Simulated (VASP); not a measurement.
# CaMg (R-3m) in VASP: notebook

One crystal, CaMg, is run at these levels: PBE; tasks: single point.

Program: VASP 6.6.1. These are calculated values, not measurements. Logs are shortened: lines on timing, memory, paths and dates and some standing lists are left out, and cuts for length are marked.

## Step 1: The cell of the first run

Symmetry: R-3m, No. 166, trigonal system. Conventional cell: a = 3.657 Å, b = 3.657 Å, c = 16.959 Å, α = 90.00°, β = 90.00°, γ = 120.00°. Ca (site symmetry -3m) has 6 Mg at 3.53 Å and 6 Ca at 3.66 Å as nearest neighbours. Around Mg (site symmetry -3m) lie 6 Ca at 3.53 Å and 6 Mg at 3.66 Å.

The cell comes from a database or a generator and needn't be the stable form of this composition.

## Step 2: Single point, PBE (the relaxed cell repeated 9 times, on the trajectory's mesh)

Contents of INCAR:

```
SYSTEM = CaMg
ALGO = Fast
EDIFF = 1E-6
ENCUT = 520
GGA = PE
ISIF = 2
ISMEAR = 0
ISYM = 0
LASPH = .TRUE.
LCHARG = .FALSE.
LREAL = Auto
LWAVE = .FALSE.
NBANDS = 69
NELM = 100
PREC = Accurate
SIGMA = 0.1
```

Contents of KPOINTS:

```
Automatic mesh
0
Gamma
  2 2 2
  0.5 0.5 0.5
```

Contents of POSCAR:

```
CaMg
1.0
    5.4862468916     -1.0558287066     -5.6528930292
   -5.4862468916     -1.0558287066     -5.6528930292
    0.0000000000      8.4466296526     -5.6528930292
Ca Mg
9 9
Direct
    0.3333333333      0.6666666667      0.0000000000
    0.0000000000      0.6666666667      0.3333333333
    0.6666666667      0.3333333333      0.0000000000
    0.6666666667      0.6666666667      0.6666666667
    0.3333333333      0.3333333333      0.3333333333
    0.0000000000      0.0000000000      0.0000000000
    0.0000000000      0.3333333333      0.6666666667
    0.6666666667      0.0000000000      0.3333333333
    0.3333333333      0.0000000000      0.6666666667
    0.6666666667      0.0000000000      0.8333333333
    0.3333333333      0.0000000000      0.1666666667
    0.0000000000      0.6666666667      0.8333333333
    1.0000000000      1.0000000000      0.5000000000
    0.6666666667      0.6666666667      0.1666666667
    0.3333333333      0.3333333333      0.8333333333
    0.3333333333      0.6666666667      0.5000000000
    1.0000000000      0.3333333333      0.1666666667
    0.6666666667      0.3333333333      0.5000000000
```

Potentials or basis: VASP PAW PBE potentials, release 64 (Ca_sv, Mg).

The run is started by

```
$ cat potpaw_PBE.64/Ca_sv/POTCAR potpaw_PBE.64/Mg/POTCAR > POTCAR
$ mpirun -np 1 vasp_std > vasp.out
```

OUTCAR:

```text
SYSTEM = CaMg
   EDIFF = 1E-6
   ENCUT = 520
   GGA = PE
   ISIF = 2
   ISMEAR = 0
   ISYM = 0
   LASPH = .TRUE.
   LREAL = Auto
   NELM = 100
   PREC = Accurate

 ion  position               nearest neighbor table
   1  0.333  0.667  0.000-
   2  0.000  0.667  0.333-
   3  0.667  0.333  0.000-
   4  0.667  0.667  0.667-
   5  0.333  0.333  0.333-
   6  0.000  0.000  0.000-
   7  0.000  0.333  0.667-
   8  0.667  0.000  0.333-
   9  0.333  0.000  0.667-
  10  0.667  0.000  0.833-  12 3.66  13 3.66  18 3.66  15 3.66  14 3.66  11 3.66
  11  0.333  0.000  0.167-  17 3.66  16 3.66  13 3.66  14 3.66  15 3.66  10 3.66
  12  0.000  0.667  0.833-  10 3.66  13 3.66  16 3.66  15 3.66  14 3.66  17 3.66
  13  0.000  0.000  0.500-  16 3.66  18 3.66  12 3.66  10 3.66  17 3.66  11 3.66
  14  0.667  0.667  0.167-  16 3.66  18 3.66  17 3.66  11 3.66  12 3.66  10 3.66
  15  0.333  0.333  0.833-  16 3.66  18 3.66  10 3.66  12 3.66  17 3.66  11 3.66
  16  0.333  0.667  0.500-  13 3.66  12 3.66  11 3.66  14 3.66  15 3.66  18 3.66
  17  0.000  0.333  0.167-  11 3.66  13 3.66  18 3.66  14 3.66  15 3.66  12 3.66
  18  0.667  0.333  0.500-  13 3.66  10 3.66  17 3.66  15 3.66  14 3.66  16 3.66

IMPORTANT INFORMATION: All symmetrisations will be switched off!
NOSYMM: (Re-)initialisation of all symmetry stuff for point group C_1.

----------------------------------------------------------------------------------------

                                     Primitive cell

  volume of cell :     589.4027

  direct lattice vectors                    reciprocal lattice vectors
     5.486246892 -1.055828707 -5.652893029     0.091136985 -0.052617963 -0.078622476
    -5.486246892 -1.055828707 -5.652893029    -0.091136985 -0.052617963 -0.078622476
     0.000000000  8.446629653 -5.652893029     0.000000000  0.105235926 -0.019655619

  length of vectors
     7.947885179  7.947885179 10.163697757     0.131362452  0.131362452  0.107055796

  position of ions in fractional coordinates (direct lattice)
     0.333333333  0.666666667  0.000000000
     0.000000000  0.666666667  0.333333333
     0.666666667  0.333333333  0.000000000
     0.666666667  0.666666667  0.666666667
     0.333333333  0.333333333  0.333333333
     0.000000000  0.000000000  0.000000000
[... 10 lines left out ...]
     0.000000000  0.333333333  0.166666667
     0.666666667  0.333333333  0.500000000

  ion indices of the primitive-cell ions
   primitive index   ion index
                 1           1
                 2           2
                 3           3
                 4           4
                 5           5
                 6           6
[... 10 lines left out ...]
                17          17
                18          18

----------------------------------------------------------------------------------------

 KPOINTS: Automatic mesh

Automatic generation of k-mesh.
 Grid dimensions read from file:
 generate k-points for:    2    2    2

 Generating k-lattice:

  Cartesian coordinates                     Fractional coordinates (reciprocal lattice)
     0.045568492 -0.026308981 -0.039311238     0.500000000  0.000000000  0.000000000
    -0.045568492 -0.026308981 -0.039311238     0.000000000  0.500000000  0.000000000
     0.000000000  0.052617963 -0.009827809     0.000000000  0.000000000  0.500000000

  Length of vectors
     0.065681226  0.065681226  0.053527898

  Shift w.r.t. Gamma in fractional coordinates (k-lattice)
     0.500000000  0.500000000  0.500000000

 Subroutine IBZKPT returns following result:
 ===========================================

 Found      4 irreducible k-points:

 Following reciprocal coordinates:
            Coordinates               Weight
  0.250000  0.250000  0.250000      2.000000
 -0.250000  0.250000  0.250000      2.000000
 -0.250000  0.250000 -0.250000      2.000000
 -0.250000 -0.250000  0.250000      2.000000
   k-points           NKPTS =      4   k-points in BZ     NKDIM =      4   number of bands    NBANDS=     69
   number of dos      NEDOS =    301   number of ions     NIONS =     18
   total plane-waves  NPLWV = 288000
   dimension x,y,z NGX =    60 NGY =   60 NGZ =   80
   dimension x,y,z NGXF=   120 NGYF=  120 NGZF=  160
   ions per type =               9   9
   NGX,Y,Z   is equivalent  to a cutoff of  12.55, 12.55, 13.09 a.u.
   NGXF,Y,Z  is equivalent  to a cutoff of  25.10, 25.10, 26.17 a.u.
 SYSTEM =  CaMg
   PREC   = accura    normal or accurate (medium, high low for compatibility)
   ISTART =      0    job   : 0-new  1-cont  2-samecut
   ICHARG =      2    charge: 1-file 2-atom 10-const
   ISPIN  =      1    spin polarized calculation?
   LNONCOLLINEAR =      F non collinear calculations
   LSORBIT =      F    spin-orbit coupling
   LASPH  =      T    aspherical Exc in radial PAW
   ENCUT  =  520.0 eV  38.22 Ry    6.18 a.u.  14.78 14.78 18.90*2*pi/ulx,y,z
   NELM   =    100;   NELMIN=  2; NELMDL= -5     # of ELM steps
   EDIFF  = 0.1E-05   stopping-criterion for ELM
   LREAL  =      T    real-space projection
   EDIFFG = 0.1E-04   stopping-criterion for IOM
   NSW    =      0    number of steps for IOM
   IBRION =     -1    ionic relax: 0-MD 1-quasi-New 2-CG
   NFREE  =      0    steps in history (QN), initial steepest desc. (CG)
   ISIF   =      2    stress and relaxation
   ISYM   =      0    0-nonsym 1-usesym 2-fastsym
   POTIM  = 0.5000    time-step for ionic-motion
   TEBEG  =    0.0;   TEEND  =   0.0 temperature during run
   PSTRESS=    0.0 pullay stress
   NELECT =     108.0000    total number of electrons
   NUPDOWN=      -1.0000    fix difference up-down
   EMIN   =  10.00;   EMAX   =-10.00  energy-range for DOS
   EFERMI =   0.00;   METHOD = LEGACY
   ISMEAR =     0;   SIGMA  =   0.10  broadening in eV -4-tet -1-fermi 0-gaus
   EFERMI_NEDOS =   21; number of points for ismear=-14 and -15
   IALGO  =     68    algorithm
   IMIX   =      4    mixing-type and parameters
     AMIX     =   0.40;   BMIX     =  1.00
     AMIX_MAG =   1.60;   BMIX_MAG =  1.00
  volume/ion in A,a.u.               =      32.74       220.97
  Fermi-wavevector in a.u.,A,eV,Ry     =   0.929848  1.757158 11.763838  0.864618
  Thomas-Fermi vector in A             =   2.056174
   LORBIT       =      0    0 simple, 1 ext, 2 COOP (PROOUT), +10 PAW based schemes
   GGA     = PE    functional components
   LHFCALC =     F    Hartree Fock is set to
   AEXX    =    0.0000 exact exchange contribution
   IVDW    =     0    specifies the selected vdW correction
   LEPSILON=     F    determine dielectric tensor
   LRPA    =     F    only Hartree local field effects (RPA)
 non-spin polarized calculation
 RMM-DIIS sequential band-by-band and
 Gauss-broadening in eV      SIGMA  =   0.10
  energy-cutoff  :      520.00
  volume of cell :      589.40
 maximum number of plane-waves:     15884
   NGX = 29   NGY = 29   NGZ = 37

 number of electron     107.9999997 magnetization

 Free energy of the ion-electron system (eV)
  ---------------------------------------------------
  ext. energy  EPLUGINS =         0.00000000
  ---------------------------------------------------
  free energy    TOTEN  =       -29.16591468 eV

  energy without entropy =      -28.98204390  energy(sigma->0) =      -29.07397929

 E-fermi :   2.0025     XC(G=0):  -8.0133

 val. band max:        1.9785547873   @ k =  -0.2500   0.2500   0.2500
 cond. band min:       2.0092122176   @ k =  -0.2500  -0.2500   0.2500
 fundamental gap:      0.0306574303
 Fermi energy:         2.0025450154

 k-point     1 :       0.2500    0.2500    0.2500
  band No.  band energies     occupation
      1     -39.5619      2.00000
      2     -39.5452      2.00000
      3     -39.5452      2.00000
      4     -39.5452      2.00000
      5     -39.5452      2.00000
      6     -39.5452      2.00000
[... 58 lines left out ...]
     65       3.0485      0.00000
     66       3.3684      0.00000

 k-point     2 :      -0.2500    0.2500    0.2500
  band No.  band energies     occupation
      1     -39.5564      2.00000
      2     -39.5563      2.00000
      3     -39.5480      2.00000
      4     -39.5480      2.00000
      5     -39.5397      2.00000
      6     -39.5396      2.00000
[... 58 lines left out ...]
     65       3.3319      0.00000
     66       3.3790      0.00000

 k-point     3 :      -0.2500    0.2500   -0.2500
  band No.  band energies     occupation
      1     -39.5564      2.00000
      2     -39.5563      2.00000
      3     -39.5480      2.00000
      4     -39.5480      2.00000
      5     -39.5397      2.00000
      6     -39.5396      2.00000
[... 58 lines left out ...]
     65       3.3319      0.00000
     66       3.3791      0.00000

 k-point     4 :      -0.2500   -0.2500    0.2500
  band No.  band energies     occupation
      1     -39.5564      2.00000
      2     -39.5564      2.00000
      3     -39.5480      2.00000
      4     -39.5480      2.00000
      5     -39.5397      2.00000
      6     -39.5396      2.00000
[... 58 lines left out ...]
     65       3.2920      0.00000
     66       3.5022      0.00000
 [bands above 66 left out]

------------------------ aborting loop because EDIFF is reached ----------------------------------------

  FORCE on cell =-STRESS in cart. coord.  units (eV):
  Direction    XX          YY          ZZ          XY          YZ          ZX
  --------------------------------------------------------------------------------------
  -------------------------------------------------------------------------------------
  Total        1.3037773     -0.1486538      2.4468106      0.0000157     -0.3761744      0.0001294
  in kB        3.5440670     -0.4040866      6.6511823      0.0000428     -1.0225576      0.0003518
  external PRESSURE =       3.2637209 kB  Pullay stress =       0.0000000 kB

 VOLUME and BASIS-vectors are now :
 -----------------------------------------------------------------------------
  energy-cutoff  :      520.00
  volume of cell :      589.40
      direct lattice vectors                 reciprocal lattice vectors
     5.486246892 -1.055828707 -5.652893029     0.091136985 -0.052617963 -0.078622476
    -5.486246892 -1.055828707 -5.652893029    -0.091136985 -0.052617963 -0.078622476
     0.000000000  8.446629653 -5.652893029     0.000000000  0.105235926 -0.019655619

 POSITION                                       TOTAL-FORCE (eV/Angst)
 -----------------------------------------------------------------------------------
     -1.82875     -1.05583     -5.65289        -0.000007     -0.000003     -0.000003
     -3.65750      2.11166     -5.65289        -0.000012     -0.000290     -0.000070
      1.82875     -1.05583     -5.65289        -0.000016     -0.000036     -0.000007
      0.00000      4.22331    -11.30579         0.000024      0.000262      0.000013
      0.00000      2.11166     -5.65289         0.000000     -0.000285     -0.000041
      0.00000      0.00000      0.00000        -0.000007      0.000020      0.000026
[... 10 lines left out ...]
     -1.82875      1.05583     -2.82645        -0.000000     -0.000813     -0.000540
      1.82875      3.16749     -8.47934         0.000017      0.000008     -0.000001
 -----------------------------------------------------------------------------------
    total drift:                               -0.000077     -0.000048      0.000016

  FREE ENERGIE OF THE ION-ELECTRON SYSTEM (eV)
  ---------------------------------------------------
  free  energy   TOTEN  =       -29.1659146780 eV

  energy  without entropy=      -28.9820438967  energy(sigma->0) =      -29.07397929
```

Wall time 6.9 min (1 thread of Intel Xeon 6975P-C (Granite Rapids), shared host); peak memory 0.66 GiB.

What came out:

* Free energy: -29.1659 eV
* Pressure: 0.3 GPa
* Band gap on the k mesh: none (metal or under the smearing width)

Caveat: the k mesh is coarse (spacing up to 0.41 Å⁻¹), so the values aren't converged.

## Step 3: Single point, PBE (the perfect cell under the smearing of 1200 K)

Contents of INCAR:

```
SYSTEM = CaMg
PREC     = Accurate       ! precision mode
ENCUT    = 520            ! plane-wave cutoff, eV
EDIFF    = 1E-6           ! SCF threshold, eV
ISMEAR   = -1             ! smearing method
SIGMA    = 0.1034         ! smearing width, eV
LREAL    = Auto         
LASPH    = .True.         ! aspherical terms in the spheres
NELM     = 100            ! most SCF steps
ALGO     = Fast           ! electronic algorithm
ISIF     = 2              ! what is computed and relaxed
LWAVE    = .False.        ! write WAVECAR
LCHARG   = .True.         ! write CHGCAR
GGA      = PE             ! functional
LELF     = .True.         ! ELF
LVHAR    = .True.       
NBANDS   = 69             ! bands
```

KPOINTS is that of step 2.

POSCAR is that of step 2.

Potentials or basis: VASP PAW PBE potentials, release 64 (Ca_sv, Mg).

The run is started by

```
$ cat potpaw_PBE.64/Ca_sv/POTCAR potpaw_PBE.64/Mg/POTCAR > POTCAR
$ mpirun -np 1 vasp_std > vasp.out
```

Wall time 5.1 min (1 thread of Intel Xeon 6975P-C (Granite Rapids), shared host); peak memory 0.64 GiB.

It converged, with:

```yaml
Free_energy: -29.6042 eV
Pressure: 0.3 GPa
Band_gap_on_the_k_mesh: none (metal or under the smearing width)
```

Stress tensor (GPa, compression positive):
```
 0.48  0.00  0.00
 0.00  0.03 -0.05
 0.00 -0.05  0.28
```

Levels at points of the mesh, in eV from the Fermi level:
```tsv
k point	band 50	band 51	band 52	band 53	band 54	band 55	band 56	band 57	band 58	band 59
(0.25, 0.25, 0.25)	-0.56	-0.56	-0.20	-0.15	-0.15	0.10	0.10	0.67	0.67	0.74
```

Caveat: the k mesh is coarse (spacing up to 0.41 Å⁻¹), so the values aren't converged.
